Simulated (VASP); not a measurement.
A run of VASP 6.6.1:

INCAR

```
SYSTEM = BaSO4
PREC = Accurate ; ENCUT = 520
EDIFF = 1E-6 ; ISMEAR = 0
SIGMA = 0.1 ; LREAL = .FALSE.
LASPH = .TRUE. ; NELM = 100
ALGO = Fast ; ISIF = 2
LWAVE = .FALSE. ; LCHARG = .FALSE.
GGA = PE ; NBANDS = 29
```

The input KPOINTS:

```
regular mesh
0
G
  4 4 4
  0 0 0
```

Contents of POSCAR:

```
BaSO4
1.0
    0.0000000000      3.6987800000      3.6987800000
    3.6987800000      0.0000000000      3.6987800000
    3.6987800000      3.6987800000      0.0000000000
Ba S O
1 1 4
Direct
    0.5000000000      0.5000000000      0.5000000000
    0.0000000000      0.0000000000      0.0000000000
    0.1163880000      0.1163880000      0.1163880000
    0.6508360000      0.1163880000      0.1163880000
    0.1163880000      0.6508360000      0.1163880000
    0.1163880000      0.1163880000      0.6508360000
```

Potentials or basis: VASP PAW PBE potentials, release 64 (Ba_sv, S, O).

Launch:

```console
$ cat potpaw_PBE.64/Ba_sv/POTCAR potpaw_PBE.64/S/POTCAR potpaw_PBE.64/O/POTCAR > POTCAR
$ mpirun -np 1 vasp_std > vasp.out
```

Hardware: 1 thread of Intel(R) Xeon(R) Platinum 8488C (Sapphire Rapids), with other jobs on the host.

Estimate the wall time of this run.

Wall time 35 s on 1 thread of Intel(R) Xeon(R) Platinum 8488C (Sapphire Rapids) (shared host), peak memory 0.24 GiB. Counts: scf iterations 17, k points 8.
